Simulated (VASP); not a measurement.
# HfMo2 (Fd-3m) in VASP: a series of runs

Runs on HfMo2. Level: PBEsol. Tasks: single point.

Program: VASP 6.6.1. These are calculated values, not measurements. Logs are shortened: lines on timing, memory, paths and dates and some standing lists are left out, and cuts for length are marked.

## Step 1: The cell of the first run

It takes space group Fd-3m (No. 227, cubic). Conventional cell: a = 7.555 Å, b = 7.555 Å, c = 7.555 Å, α = 90.00°, β = 90.00°, γ = 90.00°. Hf (site symmetry -43m) has 12 Mo at 3.13 Å and 4 Hf at 3.27 Å within 4.1 Å. Within 3.5 Å of Mo (site symmetry -3m) lie 6 Mo at 2.67 Å and 6 Hf at 3.13 Å.

## Step 2: Single point, PBEsol

Input file INCAR:

```
SYSTEM = HfMo2
  PREC = Accurate
  ENCUT = 520
  EDIFF = 1E-6
  ISMEAR = 0
  SIGMA = 0.1
  LREAL = .FALSE.
  LASPH = .TRUE.
  NELM = 100
  ALGO = Fast
  ISIF = 2
  LWAVE = .FALSE.
  LCHARG = .TRUE.
  GGA = PS
  LELF = .TRUE.
  LVHAR = .TRUE.
  NBANDS = 47
```

Input file KPOINTS:

```
Automatic mesh
0
G
  4 4 4
  0 0 0
```

Input file POSCAR:

```
HfMo2
1.0
    0.0000000000      3.7775000000      3.7775000000
    3.7775000000      0.0000000000      3.7775000000
    3.7775000000      3.7775000000      0.0000000000
Hf Mo
2 4
Direct
    0.5000000000      0.5000000000      0.5000000000
    0.7500000000      0.7500000000      0.7500000000
    0.1250000000      0.1250000000      0.1250000000
    0.6250000000      0.1250000000      0.1250000000
    0.1250000000      0.1250000000      0.6250000000
    0.1250000000      0.6250000000      0.1250000000
```

Potentials or basis: VASP PAW PBE potentials, release 64 (Hf_pv, Mo_sv).

Command:

```console
> cat potpaw_PBE.64/Hf_pv/POTCAR potpaw_PBE.64/Mo_sv/POTCAR > POTCAR
> mpirun -np 1 vasp_std > vasp.out
```

OUTCAR:

```text
SYSTEM = HfMo2
   PREC = Accurate
   ENCUT = 520
   EDIFF = 1E-6
   ISMEAR = 0
   LREAL = .FALSE.
   LASPH = .TRUE.
   NELM = 100
   ISIF = 2
   GGA = PS

 ion  position               nearest neighbor table
   1  0.500  0.500  0.500-   3 3.13   5 3.13   6 3.13   3 3.13   4 3.13   5 3.13   3 3.13   4 3.13
                             6 3.13   4 3.13   5 3.13   6 3.13   2 3.27   2 3.27   2 3.27   2 3.27
   2  0.750  0.750  0.750-   4 3.13   5 3.13   6 3.13   3 3.13   4 3.13   6 3.13   3 3.13   4 3.13
                             5 3.13   3 3.13   5 3.13   6 3.13   1 3.27   1 3.27   1 3.27   1 3.27
   3  0.125  0.125  0.125-   4 2.67   5 2.67   6 2.67   5 2.67   6 2.67   4 2.67   1 3.13   2 3.13
                             1 3.13   2 3.13   1 3.13   2 3.13
   4  0.625  0.125  0.125-   3 2.67   5 2.67   6 2.67   3 2.67   5 2.67   6 2.67   2 3.13   1 3.13
                             1 3.13   2 3.13   2 3.13   1 3.13
   5  0.125  0.125  0.625-   3 2.67   3 2.67   4 2.67   6 2.67   6 2.67   4 2.67   1 3.13   2 3.13
                             1 3.13   2 3.13   1 3.13   2 3.13
   6  0.125  0.625  0.125-   3 2.67   5 2.67   3 2.67   4 2.67   5 2.67   4 2.67   2 3.13   1 3.13
                             2 3.13   2 3.13   1 3.13   1 3.13

  LATTYP: Found a face centered cubic cell.
 ALAT       =     7.5550000000

  Lattice vectors:

 A1 = (   0.0000000000,   3.7775000000,   3.7775000000)
 A2 = (   3.7775000000,   0.0000000000,   3.7775000000)
 A3 = (   3.7775000000,   3.7775000000,   0.0000000000)

Analysis of symmetry for initial positions (statically):
=====================================================================
 Subroutine PRICEL returns:
 Original cell was already a primitive cell.

 Routine SETGRP: Setting up the symmetry group for a
 face centered cubic supercell.

 Subroutine GETGRP returns: Found 48 space group operations
 (whereof 24 operations were pure point group operations)
 out of a pool of 48 trial point group operations.

The static configuration has the point symmetry T_d .
 The point group associated with its full space group is O_h .

Analysis of symmetry for dynamics (positions and initial velocities):
=====================================================================
 Subroutine PRICEL returns:
 Original cell was already a primitive cell.

 Routine SETGRP: Setting up the symmetry group for a
 face centered cubic supercell.

 Subroutine GETGRP returns: Found 48 space group operations
 (whereof 24 operations were pure point group operations)
 out of a pool of 48 trial point group operations.

The dynamic configuration has the point symmetry T_d .
 The point group associated with its full space group is O_h .

 Subroutine INISYM returns: Found 48 space group operations
 (whereof 24 operations are pure point group operations),
 and found     1 'primitive' translations

----------------------------------------------------------------------------------------

                                     Primitive cell

  volume of cell :     107.8061

  direct lattice vectors                    reciprocal lattice vectors
     0.000000000  3.777500000  3.777500000    -0.132362674  0.132362674  0.132362674
     3.777500000  0.000000000  3.777500000     0.132362674 -0.132362674  0.132362674
     3.777500000  3.777500000  0.000000000     0.132362674  0.132362674 -0.132362674

  length of vectors
     5.342191732  5.342191732  5.342191732     0.229258876  0.229258876  0.229258876

  position of ions in fractional coordinates (direct lattice)
     0.500000000  0.500000000  0.500000000
     0.750000000  0.750000000  0.750000000
     0.125000000  0.125000000  0.125000000
     0.625000000  0.125000000  0.125000000
     0.125000000  0.125000000  0.625000000
     0.125000000  0.625000000  0.125000000

  ion indices of the primitive-cell ions
   primitive index   ion index
                 1           1
                 2           2
                 3           3
                 4           4
                 5           5
                 6           6

----------------------------------------------------------------------------------------

 KPOINTS: Automatic mesh

Automatic generation of k-mesh.
 Grid dimensions read from file:
 generate k-points for:    4    4    4

 Generating k-lattice:

  Cartesian coordinates                     Fractional coordinates (reciprocal lattice)
    -0.033090668  0.033090668  0.033090668     0.250000000  0.000000000  0.000000000
     0.033090668 -0.033090668  0.033090668     0.000000000  0.250000000  0.000000000
     0.033090668  0.033090668 -0.033090668     0.000000000  0.000000000  0.250000000

  Length of vectors
     0.057314719  0.057314719  0.057314719

  Shift w.r.t. Gamma in fractional coordinates (k-lattice)
     0.000000000  0.000000000  0.000000000

 Subroutine IBZKPT returns following result:
 ===========================================

 Found      8 irreducible k-points:

 Following reciprocal coordinates:
            Coordinates               Weight
  0.000000  0.000000  0.000000      1.000000
  0.250000  0.000000  0.000000      8.000000
  0.500000  0.000000  0.000000      4.000000
  0.250000  0.250000  0.000000      6.000000
  0.500000  0.250000  0.000000     24.000000
 -0.250000  0.250000  0.000000     12.000000
  0.500000  0.500000  0.000000      3.000000
 -0.250000  0.500000  0.250000      6.000000
   k-points           NKPTS =      8   k-points in BZ     NKDIM =      8   number of bands    NBANDS=     47
   number of dos      NEDOS =    301   number of ions     NIONS =      6
   total plane-waves  NPLWV =  64000
   dimension x,y,z NGX =    40 NGY =   40 NGZ =   40
   dimension x,y,z NGXF=    80 NGYF=   80 NGZF=   80
   ions per type =               2   4
   NGX,Y,Z   is equivalent  to a cutoff of  12.45, 12.45, 12.45 a.u.
   NGXF,Y,Z  is equivalent  to a cutoff of  24.90, 24.90, 24.90 a.u.
 SYSTEM =  HfMo2
   PREC   = accura    normal or accurate (medium, high low for compatibility)
   ISTART =      0    job   : 0-new  1-cont  2-samecut
   ICHARG =      2    charge: 1-file 2-atom 10-const
   ISPIN  =      1    spin polarized calculation?
   LNONCOLLINEAR =      F non collinear calculations
   LSORBIT =      F    spin-orbit coupling
   LASPH  =      T    aspherical Exc in radial PAW
   ENCUT  =  520.0 eV  38.22 Ry    6.18 a.u.   9.93  9.93  9.93*2*pi/ulx,y,z
   NELM   =    100;   NELMIN=  2; NELMDL= -5     # of ELM steps
   EDIFF  = 0.1E-05   stopping-criterion for ELM
   LREAL  =      F    real-space projection
   EDIFFG = 0.1E-04   stopping-criterion for IOM
   NSW    =      0    number of steps for IOM
   IBRION =     -1    ionic relax: 0-MD 1-quasi-New 2-CG
   NFREE  =      0    steps in history (QN), initial steepest desc. (CG)
   ISIF   =      2    stress and relaxation
   ISYM   =      2    0-nonsym 1-usesym 2-fastsym
   POTIM  = 0.5000    time-step for ionic-motion
   TEBEG  =    0.0;   TEEND  =   0.0 temperature during run
   PSTRESS=    0.0 pullay stress
   NELECT =      76.0000    total number of electrons
   NUPDOWN=      -1.0000    fix difference up-down
   EMIN   =  10.00;   EMAX   =-10.00  energy-range for DOS
   EFERMI =   0.00;   METHOD = LEGACY
   ISMEAR =     0;   SIGMA  =   0.10  broadening in eV -4-tet -1-fermi 0-gaus
   EFERMI_NEDOS =   21; number of points for ismear=-14 and -15
   IALGO  =     68    algorithm
   IMIX   =      4    mixing-type and parameters
     AMIX     =   0.40;   BMIX     =  1.00
     AMIX_MAG =   1.60;   BMIX_MAG =  1.00
  volume/ion in A,a.u.               =      17.97       121.25
  Fermi-wavevector in a.u.,A,eV,Ry     =   1.457018  2.753365 28.883824  2.122901
  Thomas-Fermi vector in A             =   2.573868
   LORBIT       =      0    0 simple, 1 ext, 2 COOP (PROOUT), +10 PAW based schemes
   GGA     = PS    functional components
   LHFCALC =     F    Hartree Fock is set to
   AEXX    =    0.0000 exact exchange contribution
   IVDW    =     0    specifies the selected vdW correction
   LEPSILON=     F    determine dielectric tensor
   LRPA    =     F    only Hartree local field effects (RPA)
 non-spin polarized calculation
 RMM-DIIS sequential band-by-band and
 Gauss-broadening in eV      SIGMA  =   0.10
  energy-cutoff  :      520.00
  volume of cell :      107.81
 maximum number of plane-waves:      2936
   NGX = 19   NGY = 19   NGZ = 19

 number of electron      75.9999990 magnetization

 Free energy of the ion-electron system (eV)
  ---------------------------------------------------
  ext. energy  EPLUGINS =         0.00000000
  ---------------------------------------------------
  free energy    TOTEN  =       -69.15382526 eV

  energy without entropy =      -69.15328007  energy(sigma->0) =      -69.15355266

 E-fermi :   8.7711     XC(G=0): -12.6132

 val. band max:        8.5785601236   @ k =  -0.2500   0.5000   0.2500
 cond. band min:       8.9789879695   @ k =   0.5000   0.2500   0.0000
 fundamental gap:      0.4004278459
 Fermi energy:         8.7710802323

 k-point     1 :       0.0000    0.0000    0.0000
  band No.  band energies     occupation
      1     -51.8833      2.00000
      2     -51.5923      2.00000
      3     -51.5923      2.00000
      4     -51.5923      2.00000
      5     -27.0780      2.00000
      6     -26.2878      2.00000
[... 39 lines left out ...]
     46      11.7753      0.00000
     47      12.3229      0.00000

 k-point     2 :       0.2500    0.0000    0.0000
  band No.  band energies     occupation
      1     -51.8536      2.00000
      2     -51.6237      2.00000
      3     -51.5924      2.00000
      4     -51.5924      2.00000
      5     -26.9304      2.00000
      6     -26.2292      2.00000
[... 39 lines left out ...]
     46      10.8217      0.00000
     47      12.0120      0.00000

 k-point     3 :       0.5000    0.0000    0.0000
  band No.  band energies     occupation
      1     -51.8121      2.00000
      2     -51.6669      2.00000
      3     -51.5925      2.00000
      4     -51.5925      2.00000
      5     -26.7670      2.00000
      6     -26.1757      2.00000
[... 39 lines left out ...]
     46      10.9067      0.00000
     47      11.0173      0.00000

 k-point     4 :       0.2500    0.2500    0.0000
  band No.  band energies     occupation
      1     -51.8417      2.00000
      2     -51.6359      2.00000
      3     -51.5925      2.00000
      4     -51.5925      2.00000
      5     -26.8641      2.00000
      6     -26.2935      2.00000
[... 39 lines left out ...]
     46      11.2483      0.00000
     47      11.7724      0.00000

 k-point     5 :       0.5000    0.2500    0.0000
  band No.  band energies     occupation
      1     -51.7911      2.00000
      2     -51.6883      2.00000
      3     -51.5927      2.00000
      4     -51.5926      2.00000
      5     -26.6400      2.00000
      6     -26.2523      2.00000
[... 39 lines left out ...]
     46      11.4738      0.00000
     47      11.5815      0.00000

 k-point     6 :      -0.2500    0.2500    0.0000
  band No.  band energies     occupation
      1     -51.8121      2.00000
      2     -51.6667      2.00000
      3     -51.5927      2.00000
      4     -51.5925      2.00000
      5     -26.7330      2.00000
      6     -26.2101      2.00000
[... 39 lines left out ...]
     46      11.3146      0.00000
     47      11.9539      0.00000

 k-point     7 :       0.5000    0.5000    0.0000
  band No.  band energies     occupation
      1     -51.7399      2.00000
      2     -51.7399      2.00000
      3     -51.5928      2.00000
      4     -51.5928      2.00000
      5     -26.4360      2.00000
      6     -26.4360      2.00000
[... 39 lines left out ...]
     46      10.5566      0.00000
     47      12.0180      0.00000

 k-point     8 :      -0.2500    0.5000    0.2500
  band No.  band energies     occupation
      1     -51.7399      2.00000
      2     -51.7399      2.00000
      3     -51.5927      2.00000
      4     -51.5927      2.00000
      5     -26.4022      2.00000
      6     -26.4022      2.00000
[... 39 lines left out ...]
     46      11.2429      0.00000
     47      11.9008      0.00000

------------------------ aborting loop because EDIFF is reached ----------------------------------------

  FORCE on cell =-STRESS in cart. coord.  units (eV):
  Direction    XX          YY          ZZ          XY          YZ          ZX
  --------------------------------------------------------------------------------------
  -------------------------------------------------------------------------------------
  Total       -3.2799805     -3.2799805     -3.2799805      0.0000000     -0.0000000      0.0000000
  in kB      -48.7459371    -48.7459371    -48.7459371      0.0000000     -0.0000000      0.0000000
  external PRESSURE =     -48.7459371 kB  Pullay stress =       0.0000000 kB

 VOLUME and BASIS-vectors are now :
 -----------------------------------------------------------------------------
  energy-cutoff  :      520.00
  volume of cell :      107.81
      direct lattice vectors                 reciprocal lattice vectors
     0.000000000  3.777500000  3.777500000    -0.132362674  0.132362674  0.132362674
     3.777500000  0.000000000  3.777500000     0.132362674 -0.132362674  0.132362674
     3.777500000  3.777500000  0.000000000     0.132362674  0.132362674 -0.132362674

 POSITION                                       TOTAL-FORCE (eV/Angst)
 -----------------------------------------------------------------------------------
      3.77750      3.77750      3.77750         0.000000      0.000000      0.000000
      5.66625      5.66625      5.66625        -0.000000     -0.000000     -0.000000
      0.94437      0.94437      0.94437         0.000000     -0.000000     -0.000000
      0.94437      2.83312      2.83312         0.000000     -0.000000     -0.000000
      2.83312      2.83312      0.94437         0.000000     -0.000000     -0.000000
      2.83312      0.94437      2.83312         0.000000     -0.000000     -0.000000
 -----------------------------------------------------------------------------------
    total drift:                                0.000000     -0.000000      0.000000

  FREE ENERGIE OF THE ION-ELECTRON SYSTEM (eV)
  ---------------------------------------------------
  free  energy   TOTEN  =       -69.1538252570 eV

  energy  without entropy=      -69.1532800695  energy(sigma->0) =      -69.15355266
```

Wall time 54 s (1 thread of Oxide Virtual Turin-like, shared host); peak memory 0.21 GiB.

What came out:

| Quantity | Value |
| --- | --- |
| Free energy | -69.1538 eV |
| Pressure | -4.9 GPa |
| Band gap on the k mesh | zero (bands 38 and 39 overlap by 1.44 eV) |

Levels at points of the mesh, in eV from the Fermi level:
| k point | band 35 | band 36 | band 37 | band 38 | band 39 | band 40 | band 41 | band 42 |
| --- | --- | --- | --- | --- | --- | --- | --- | --- |
| (0.00, 0.00, 0.00) | 0.38 | 0.38 | 0.38 | 0.91 | 0.91 | 0.91 | 1.42 | 1.42 |
| (0.50, 0.00, 0.00) | -1.28 | -1.07 | -1.07 | -0.77 | 1.50 | 1.50 | 1.56 | 1.57 |
| (0.50, 0.50, 0.00) | -1.22 | -1.22 | -1.18 | -1.18 | -0.53 | -0.53 | 1.44 | 1.44 |

Caveat: the k points lie up to 0.36 Å⁻¹ apart, too coarse for converged energies and pressures of a metal; the PAW data sets were made with another functional, which shifts forces and pressure a little; spin-orbit coupling is left out, which moves the levels of the heavy elements.

(Continued in part 2 of 2.)

The gap in the log of VASP goes by the Fermi energy; the results here count the filled bands.